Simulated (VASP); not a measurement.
# BaSn (Cmcm) in VASP: settings compared, part 2 of 2

VASP 6.6.1. The steps go on from the part before.

## 3. Single point, PBEsol

The input, INCAR:

```
SYSTEM = BaSn
ALGO     = Normal         ! electronic algorithm
EDIFF    = 1E-6           ! SCF threshold, eV
ENCUT    = 520            ! plane-wave cutoff, eV
GGA      = PS             ! functional
ISIF     = 2              ! what is computed and relaxed
ISMEAR   = 1              ! smearing method
LASPH    = .True.         ! aspherical terms in the spheres
LCHARG   = .True.         ! write CHGCAR
LELF     = .True.         ! ELF
LREAL    = .False.        ! projectors in reciprocal space
LVHAR    = .True.       
LWAVE    = .False.        ! write WAVECAR
NBANDS   = 32             ! bands
NELM     = 80             ! most SCF steps
PREC     = Accurate       ! precision mode
SIGMA    = 0.1            ! smearing width, eV
```

The input, KPOINTS:

```
k-points
0
Gamma
  5 5 6
  0 0 0
```

The input, POSCAR:

```
BaSn
1.0
    2.6550000000     -6.2425000000      0.0000000000
    2.6550000000      6.2425000000      0.0000000000
    0.0000000000      0.0000000000      4.6500000000
Ba Sn
2 2
Direct
    0.8680000000      0.1320000000      0.2500000000
    0.1320000000      0.8680000000      0.7500000000
    0.5750000000      0.4250000000      0.2500000000
    0.4250000000      0.5750000000      0.7500000000
```

Potentials or basis: VASP PAW PBE potentials, release 64 (Ba_sv, Sn_d).

Started as:

```
> cat potpaw_PBE.64/Ba_sv/POTCAR potpaw_PBE.64/Sn_d/POTCAR > POTCAR
> mpirun -np 1 vasp_std > vasp.out
```

OUTCAR:

```text
SYSTEM = BaSn
   EDIFF = 1E-6
   ENCUT = 520
   GGA = PS
   ISIF = 2
   ISMEAR = 1
   LASPH = .True.
   LREAL = .False.
   NELM = 80
   PREC = Accurate

 ion  position               nearest neighbor table
   1  0.868  0.132  0.250-   4 3.60   4 3.60   4 3.60   4 3.60   3 3.66   3 3.71   3 3.71   2 4.03
                             2 4.03   2 4.60   2 4.60   2 4.60   2 4.60
   2  0.132  0.868  0.750-   3 3.60   3 3.60   3 3.60   3 3.60   4 3.66   4 3.71   4 3.71   1 4.03
                             1 4.03   1 4.60   1 4.60   1 4.60   1 4.60
   3  0.575  0.425  0.250-   4 2.99   4 2.99   2 3.60   2 3.60   2 3.60   2 3.60   1 3.66   1 3.71
                             1 3.71
   4  0.425  0.575  0.750-   3 2.99   3 2.99   1 3.60   1 3.60   1 3.60   1 3.60   2 3.66   2 3.71
                             2 3.71

  LATTYP: Found a base centered orthorhombic cell.
 ALAT       =     5.3100000000
 B/A-ratio  =     2.3512241055
 C/A-ratio  =     0.8757062147

  Lattice vectors:

 A1 = (   2.6550000000,  -6.2425000000,   0.0000000000)
 A2 = (   2.6550000000,   6.2425000000,   0.0000000000)
 A3 = (   0.0000000000,   0.0000000000,   4.6500000000)

Analysis of symmetry for initial positions (statically):
[... 173 lines left out ...]
  ext. energy  EPLUGINS =         0.00000000
  ---------------------------------------------------
  free energy    TOTEN  =       -15.70930210 eV

  energy without entropy =      -15.71144414  energy(sigma->0) =      -15.71001611

 E-fermi :   4.2119     XC(G=0):  -8.9657

 val. band max:        4.1902476332   @ k =   0.0000   0.0000   0.1667
 cond. band min:       4.2372476642   @ k =   0.0000   0.0000   0.5000
 fundamental gap:      0.0470000310
 Fermi energy:         4.2119026364

 k-point     1 :       0.0000    0.0000    0.0000
  band No.  band energies     occupation
      1     -24.1376      2.00000
      2     -24.0679      2.00000
      3     -16.9096      2.00000
      4     -16.8167      2.00000
      5     -16.7432      2.00000
      6     -16.7427      2.00000
[... 829 lines left out ...]
     31       7.7141      0.00000
     32       8.2134      0.00000

 [... further k-points ...]
[... 5 lines left out ...]
  --------------------------------------------------------------------------------------
  -------------------------------------------------------------------------------------
  Total       -0.1476516     -0.0242420      0.1004988      0.0000000      0.0000000      0.0000000
  in kB       -1.5347678     -0.2519844      1.0446375      0.0000000      0.0000000      0.0000000
  external PRESSURE =      -0.2473716 kB  Pullay stress =       0.0000000 kB

 VOLUME and BASIS-vectors are now :
 -----------------------------------------------------------------------------
  energy-cutoff  :      520.00
  volume of cell :      154.14
      direct lattice vectors                 reciprocal lattice vectors
     2.655000000 -6.242500000  0.000000000     0.188323917 -0.080096115  0.000000000
     2.655000000  6.242500000  0.000000000     0.188323917  0.080096115  0.000000000
     0.000000000  0.000000000  4.650000000     0.000000000  0.000000000  0.215053763

 POSITION                                       TOTAL-FORCE (eV/Angst)
 -----------------------------------------------------------------------------------
      2.65500     -4.59448      1.16250         0.000000      0.150022     -0.000000
      2.65500      4.59448      3.48750         0.000000     -0.150022     -0.000000
      2.65500     -0.93638      1.16250         0.000000      0.156404      0.000000
      2.65500      0.93638      3.48750         0.000000     -0.156404     -0.000000
 -----------------------------------------------------------------------------------
    total drift:                                0.000000      0.000000     -0.000000

  FREE ENERGIE OF THE ION-ELECTRON SYSTEM (eV)
  ---------------------------------------------------
  free  energy   TOTEN  =       -15.7093020971 eV

  energy  without entropy=      -15.7114441357  energy(sigma->0) =      -15.71001611
```

OSZICAR:

```text
N       E                     dE             d eps       ncg     rms          rms(c)
DAV:   1     0.496352623284E+03    0.49635E+03   -0.22174E+04  2320   0.173E+03
DAV:   2     0.480621157729E+02   -0.44829E+03   -0.42822E+03  2440   0.467E+02
DAV:   3    -0.126057604268E+02   -0.60668E+02   -0.58539E+02  3080   0.162E+02
DAV:   4    -0.159361362794E+02   -0.33304E+01   -0.33065E+01  3312   0.374E+01
DAV:   5    -0.160647219995E+02   -0.12859E+00   -0.12855E+00  3368   0.632E+00    0.531E+00
DAV:   6    -0.157855362522E+02    0.27919E+00   -0.31340E-01  3064   0.349E+00    0.306E+00
DAV:   7    -0.157070978088E+02    0.78438E-01   -0.28617E-01  2704   0.334E+00    0.554E-01
DAV:   8    -0.157093273159E+02   -0.22295E-02   -0.43880E-02  3048   0.112E+00    0.181E-01
DAV:   9    -0.157091864230E+02    0.14089E-03   -0.39224E-03  2936   0.300E-01    0.127E-01
DAV:  10    -0.157093085657E+02   -0.12214E-03   -0.86909E-04  2912   0.203E-01    0.221E-02
DAV:  11    -0.157093042815E+02    0.42842E-05   -0.92796E-05  3032   0.628E-02    0.130E-02
DAV:  12    -0.157093021403E+02    0.21412E-05   -0.20516E-05  3008   0.232E-02    0.455E-03
DAV:  13    -0.157093020971E+02    0.43166E-07   -0.15265E-06  2184   0.605E-03
   1 F= -.15709302E+02 E0= -.15710016E+02  d E =0.214204E-02
```

stdout:

```text
POSCAR found type information on POSCAR BaSn
 POSCAR found :  2 types and       4 ions
 scaLAPACK will be used
 -----------------------------------------------------------------------------
|                                                                             |
|                                                                             |
|     You enforced a specific xc type in the INCAR file but a different       |
|     I HOPE YOU KNOW WHAT YOU ARE DOING!                                     |
|                                                                             |
 -----------------------------------------------------------------------------

 LDA part: xc-table for (Slater+PW92), standard interpolation
 POSCAR, INCAR and KPOINTS ok, starting setup
 FFT: planning ... GRIDC
 FFT: planning ... GRID_SOFT
 FFT: planning ... GRID
 WAVECAR not read
 entering main loop
```

It took 2.6 min on 1 thread of Intel Xeon Platinum 8259CL at 2.50GHz (Skylake/Cascade Lake), shared host; peak memory 0.38 GiB.

What came out:

- Free energy: -15.7093 eV
- Pressure: 0.0 GPa
- Largest force: 0.156 eV/Å
- Band gap on the k mesh: zero (bands 24 and 25 overlap by 0.28 eV)

Forces in eV/Å, atoms in the order of the input:
```
Ba   0.000  0.150  0.000
Ba   0.000 -0.150  0.000
Sn   0.000  0.156  0.000
Sn   0.000 -0.156  0.000
```

Levels at points of the mesh, in eV from the Fermi level:
| k point | band 21 | band 22 | band 23 | band 24 | band 25 | band 26 | band 27 | band 28 |
| --- | --- | --- | --- | --- | --- | --- | --- | --- |
| (0.00, 0.00, 0.00) | -1.64 | -1.46 | -1.06 | -0.36 | 0.65 | 1.06 | 1.68 | 1.87 |
| (0.00, 0.00, 0.50) | -2.16 | -2.16 | -1.45 | -1.45 | 0.03 | 0.03 | 2.42 | 2.42 |

Caveat: the PAW data sets were made with another functional, which shifts forces and pressure a little; spin-orbit coupling is left out, which moves the levels of the heavy elements.

## 4. Single point, LDA

The input, INCAR:

```
SYSTEM = BaSn
  PREC = Accurate
  ENCUT = 520
  EDIFF = 1E-7
  ISMEAR = 1
  SIGMA = 0.1
  LREAL = .FALSE.
  LASPH = .TRUE.
  NELM = 100
  ALGO = Normal
  ISIF = 2
  LWAVE = .FALSE.
  LCHARG = .FALSE.
  GGA = CA
  NBANDS = 32
```

The input, KPOINTS:

```
regular mesh
0
G
  5 5 6
  0 0 0
```

POSCAR is that of step 3.

Potentials or basis: VASP PAW LDA potentials, release 64 (Ba_sv, Sn_d).

Started as:

```
> cat potpaw_LDA.64/Ba_sv/POTCAR potpaw_LDA.64/Sn_d/POTCAR > POTCAR
> mpirun -np 1 vasp_std > vasp.out
```

It took 2.6 min on 1 thread of Intel Xeon Platinum 8259CL at 2.50GHz (Skylake/Cascade Lake), shared host; peak memory 0.32 GiB.

The run converged. Its results:

```
Free energy            : -16.4495 eV
Pressure               : -1.2 GPa
Largest force          : 0.208 eV/Å
Band gap on the k mesh : zero (bands 24 and 25 overlap by 0.28 eV)
```

Forces in eV/Å, atoms in the order of the input:
```
Ba   0.000  0.112  0.000
Ba   0.000 -0.112  0.000
Sn   0.000  0.208  0.000
Sn   0.000 -0.208  0.000
```

Stress tensor (GPa, compression positive):
```
-1.31  0.00  0.00
 0.00 -1.17  0.00
 0.00  0.00 -1.05
```

Levels at points of the mesh, in eV from the Fermi level:
| k point | band 20 | band 21 | band 22 | band 23 | band 24 | band 25 | band 26 | band 27 | band 28 | band 29 |
| --- | --- | --- | --- | --- | --- | --- | --- | --- | --- | --- |
| (0.00, 0.00, 0.00) | -5.56 | -1.63 | -1.44 | -1.05 | -0.35 | 0.64 | 1.06 | 1.63 | 1.83 | 2.79 |
| (0.00, 0.00, 0.50) | -7.01 | -2.15 | -2.15 | -1.45 | -1.45 | 0.03 | 0.03 | 2.40 | 2.40 | 3.86 |

Caveat: spin-orbit coupling is left out, which moves the levels of the heavy elements.

## 5. The runs side by side

```csv
level,potentials or basis,gap on the mesh (eV),pressure (GPa),largest force (eV/Å)
BLYP,"VASP PAW PBE potentials, release 64 (Ba_sv, Sn_d)",none,3.7,0.25
PBEsol,"VASP PAW PBE potentials, release 64 (Ba_sv, Sn_d)",none,0.0,0.16
LDA,"VASP PAW LDA potentials, release 64 (Ba_sv, Sn_d)",none,-1.2,0.21
```

Alike in all rows: task single point; no spin polarisation; cell as given; k mesh 5 × 5 × 6; cutoff (eV) 520; smearing methfessel-paxton 0.1 eV.

Caveats: spin-orbit coupling is left out, which moves the levels of the heavy elements; the PAW data sets were made with another functional, which shifts forces and pressure a little (at least some runs); the cell stands under pressure (at least some runs).

Absolute energies hang on the potentials; compare differences alone.
